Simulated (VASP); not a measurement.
# VRu (R3m) in VASP: further runs, part 2 of 2

VASP 6.6.1.

## Step 4: Single point, PBEsol, collinear spin, ferromagnetic start (shortest bond scaled by 0.76)

INCAR reads:

```
PREC     = Accurate       # precision mode
ENCUT    = 560            # plane-wave cutoff, eV
EDIFF    = 1E-6           # SCF threshold, eV
ISMEAR   = -1             # smearing method
SIGMA    = 0.05           # smearing width, eV
LREAL    = False          # projectors in reciprocal space
LASPH    = True           # aspherical terms in the spheres
NELM     = 200            # most SCF steps
ALGO     = Normal         # electronic algorithm
ISIF     = 2              # what is computed and relaxed
LWAVE    = False          # write WAVECAR
LCHARG   = False          # write CHGCAR
ISPIN    = 2              # spin polarisation
MAGMOM   = 1.5 0          # initial moments
LORBIT   = 11             # projections on sites
LMAXMIX  = 4              # l up to which the mixer works
GGA      = PS             # functional
NBANDS   = 26             # bands
GGA_COMPAT= False
```

KPOINTS reads:

```
Automatic mesh
0
Gamma
  10 10 10
```

POSCAR reads:

```
VRu
1.0
    2.9900000000      0.0000000000      0.0000000000
    0.0000000000      2.9900000000      0.0000000000
    0.0000000000      0.0000000000      2.9900000000
V Ru
1 1
Direct
    0.4400000000      0.4400000000      0.4400000000
    0.0600000000      0.0600000000      0.0600000000
```

Potentials or basis: VASP PAW PBE potentials, release 64 (V_sv, Ru_sv).

The run is started by

```console
> cat potpaw_PBE.64/V_sv/POTCAR potpaw_PBE.64/Ru_sv/POTCAR > POTCAR
> mpirun -np 1 vasp_std > vasp.out
```

OUTCAR:

```text
PREC = Accurate
   ENCUT = 560
   EDIFF = 1E-6
   ISMEAR = -1
   LREAL = False
   LASPH = True
   NELM = 200
   ISIF = 2
   ISPIN = 2
   LORBIT = 11
   GGA = PS

 ion  position               nearest neighbor table
   1  0.440  0.440  0.440-   2 1.97   2 2.45   2 2.45   2 2.45
   2  0.060  0.060  0.060-   1 1.97   1 2.45   1 2.45   1 2.45

  LATTYP: Found a simple cubic cell.
 ALAT       =     2.9900000000

  Lattice vectors:

 A1 = (   2.9900000000,   0.0000000000,   0.0000000000)
 A2 = (   0.0000000000,   2.9900000000,   0.0000000000)
 A3 = (   0.0000000000,   0.0000000000,   2.9900000000)

Analysis of symmetry for initial positions (statically):
=====================================================================
 Subroutine PRICEL returns:
 Original cell was already a primitive cell.

 Routine SETGRP: Setting up the symmetry group for a
 simple cubic supercell.
[... 891 lines left out ...]
      1     -60.0352      1.00000
      2     -51.1399      1.00000
      3     -30.5777      1.00000
      4     -29.8890      1.00000
      5     -29.8890      1.00000
      6     -24.9972      1.00000
[... 685 lines left out ...]
     25      31.6477      0.00000
     26      33.4909      0.00000

 [... further k-points ...]

------------------------ aborting loop because EDIFF is reached ----------------------------------------

  FORCE on cell =-STRESS in cart. coord.  units (eV):
  Direction    XX          YY          ZZ          XY          YZ          ZX
  --------------------------------------------------------------------------------------
  -------------------------------------------------------------------------------------
  Total        5.4844128      5.4844128      5.4844128      2.6647358      2.6647358      2.6647358
  in kB      328.7207775    328.7207775    328.7207775    159.7170091    159.7170091    159.7170091
  external PRESSURE =     328.7207775 kB  Pullay stress =       0.0000000 kB

 VOLUME and BASIS-vectors are now :
 -----------------------------------------------------------------------------
  energy-cutoff  :      560.00
  volume of cell :       26.73
      direct lattice vectors                 reciprocal lattice vectors
     2.990000000  0.000000000  0.000000000     0.334448161  0.000000000  0.000000000
     0.000000000  2.990000000  0.000000000     0.000000000  0.334448161  0.000000000
     0.000000000  0.000000000  2.990000000     0.000000000  0.000000000  0.334448161

 POSITION                                       TOTAL-FORCE (eV/Angst)
 -----------------------------------------------------------------------------------
      1.31560      1.31560      1.31560         3.760629      3.760629      3.760629
      0.17940      0.17940      0.17940        -3.760629     -3.760629     -3.760629
 -----------------------------------------------------------------------------------
    total drift:                                0.000702      0.000702      0.000699

  FREE ENERGIE OF THE ION-ELECTRON SYSTEM (eV)
  ---------------------------------------------------
  free  energy   TOTEN  =       -18.8870470364 eV

  energy  without entropy=      -18.8629515623  energy(sigma->0) =      -18.87499930

 total charge

# of ion       s       p       d       tot
------------------------------------------
    1        2.390   6.294   3.359  12.043
    2        2.253   6.095   5.569  13.918
--------------------------------------------------
tot          4.643  12.390   8.928  25.961

 magnetization (x)

# of ion       s       p       d       tot
------------------------------------------
    1        0.000   0.000   0.004   0.004
    2        0.000   0.000  -0.000  -0.000
--------------------------------------------------
tot          0.000   0.000   0.004   0.004
```

OSZICAR:

```text
N       E                     dE             d eps       ncg     rms          rms(c)
DAV:   1     0.375150005844E+03    0.37515E+03   -0.16938E+04 12064   0.134E+03
DAV:   2    -0.787000296077E+01   -0.38302E+03   -0.36348E+03 12428   0.458E+02
DAV:   3    -0.204167279701E+02   -0.12547E+02   -0.12309E+02 13316   0.936E+01
DAV:   4    -0.205182096697E+02   -0.10148E+00   -0.10142E+00 13118   0.890E+00
DAV:   5    -0.205195653668E+02   -0.13557E-02   -0.13557E-02 13076   0.101E+00    0.348E+01
DAV:   6    -0.211342210612E+02   -0.61466E+00   -0.11820E+01 12536   0.320E+01    0.204E+01
DAV:   7    -0.196478807129E+02    0.14863E+01   -0.15168E+01 12672   0.404E+01    0.130E+01
DAV:   8    -0.188850311776E+02    0.76285E+00   -0.16634E+00 12524   0.106E+01    0.318E+00
DAV:   9    -0.188888512378E+02   -0.38201E-02   -0.55873E-02 12766   0.189E+00    0.177E+00
DAV:  10    -0.188873080174E+02    0.15432E-02   -0.20427E-03 13132   0.392E-01    0.844E-01
DAV:  11    -0.188869260856E+02    0.38193E-03   -0.11775E-03 12688   0.375E-01    0.219E-01
DAV:  12    -0.188870466181E+02   -0.12053E-03   -0.27266E-04 12492   0.163E-01    0.527E-02
DAV:  13    -0.188870447786E+02    0.18395E-05   -0.24619E-05 12906   0.470E-02    0.201E-02
DAV:  14    -0.188870462091E+02   -0.14305E-05   -0.38784E-06 10246   0.178E-02    0.106E-02
DAV:  15    -0.188870470364E+02   -0.82729E-06   -0.14178E-06  6416   0.917E-03
   1 F= -.18887047E+02 E0= -.18874999E+02  d E =-.240955E-01  mag=     0.0040
```

stdout:

```text
POSCAR found type information on POSCAR V Ru
 POSCAR found :  2 types and       2 ions
 scaLAPACK will be used
 -----------------------------------------------------------------------------
|                                                                             |
|                                                                             |
|     You enforced a specific xc type in the INCAR file but a different       |
|     I HOPE YOU KNOW WHAT YOU ARE DOING!                                     |
|                                                                             |
 -----------------------------------------------------------------------------

 LDA part: xc-table for (Slater+PW92), standard interpolation
 POSCAR, INCAR and KPOINTS ok, starting setup
 FFT: planning ... GRIDC
 FFT: planning ... GRID_SOFT
 FFT: planning ... GRID
 WAVECAR not read
 entering main loop
```

It took 64 s on 1 thread of Intel Xeon Platinum 8488C (Sapphire Rapids), shared host; peak memory 0.25 GiB.

What came out:

- Free energy: -18.8870 eV
- Pressure: 32.9 GPa
- Largest force: 6.514 eV/Å
- Net moment: 0.01 μB per cell
- Valence electrons inside the program's atomic spheres: V 12.04; Ru 13.92

Forces on the atoms (eV/Å):
```
V    3.761  3.761  3.761
Ru  -3.761 -3.761 -3.761
```

Levels at points of the mesh, in eV from the Fermi level:
Spin up:
```tsv
k point	band 11	band 12	band 13	band 14	band 15	band 16	band 17	band 18
(0.00, 0.00, 0.00)	-5.84	-3.26	-1.79	-1.79	0.69	0.69	1.41	1.41
(0.50, 0.00, 0.00)	-3.89	-3.70	-2.66	-2.07	0.29	0.45	1.06	2.08
(0.50, 0.50, 0.00)	-3.91	-3.32	-0.42	-0.37	0.41	1.06	1.94	2.30
(0.50, 0.50, 0.50)	-3.63	-1.90	-1.90	-1.28	-0.08	-0.08	2.04	2.04
```
Spin down:
```
           k point  band 12  band 13  band 14  band 15  band 16  band 17
(0.00, 0.00, 0.00)    -3.26    -1.79    -1.79     0.69     0.69     1.41
(0.50, 0.00, 0.00)    -3.70    -2.65    -2.07     0.29     0.45     1.07
(0.50, 0.50, 0.00)    -3.32    -0.42    -0.36     0.42     1.06     1.94
(0.50, 0.50, 0.50)    -1.89    -1.89    -1.28    -0.08    -0.08     2.05
```

Caveat: the cell differs from its parent crystal (shortest bond scaled by 0.76); atoms lie so close that the PAW spheres overlap strongly, which falsifies energies and pressures; the cell stands under pressure; the moments typed at the start vanished in this run; the PAW data sets were made with another functional, which shifts forces and pressure a little.

## Step 5: The runs side by side

```csv
cell,gap on the mesh (eV),pressure (GPa),moment (μB),largest force (eV/Å)
"as given, shortest bond scaled by 0.88",none,2.4,0.00,1.71
"as given, shortest bond scaled by 0.58",none,180.5,0.00,49.03
"as given, shortest bond scaled by 0.76",none,32.9,0.01,6.51
```

Alike in all rows: task single point; level PBEsol; potentials or basis VASP PAW PBE potentials, release 64 (V_sv, Ru_sv); spin collinear, ferromagnetic start; k mesh 10 × 10 × 10; cutoff (eV) 560; smearing fermi-dirac 0.05 eV.

Caveats: the moments typed at the start vanished in this run; the PAW data sets were made with another functional, which shifts forces and pressure a little; atoms lie so close that the PAW spheres overlap strongly, which falsifies energies and pressures (at least some runs); the cell stands under pressure (at least some runs).

Absolute energies hang on the potentials; compare differences alone.
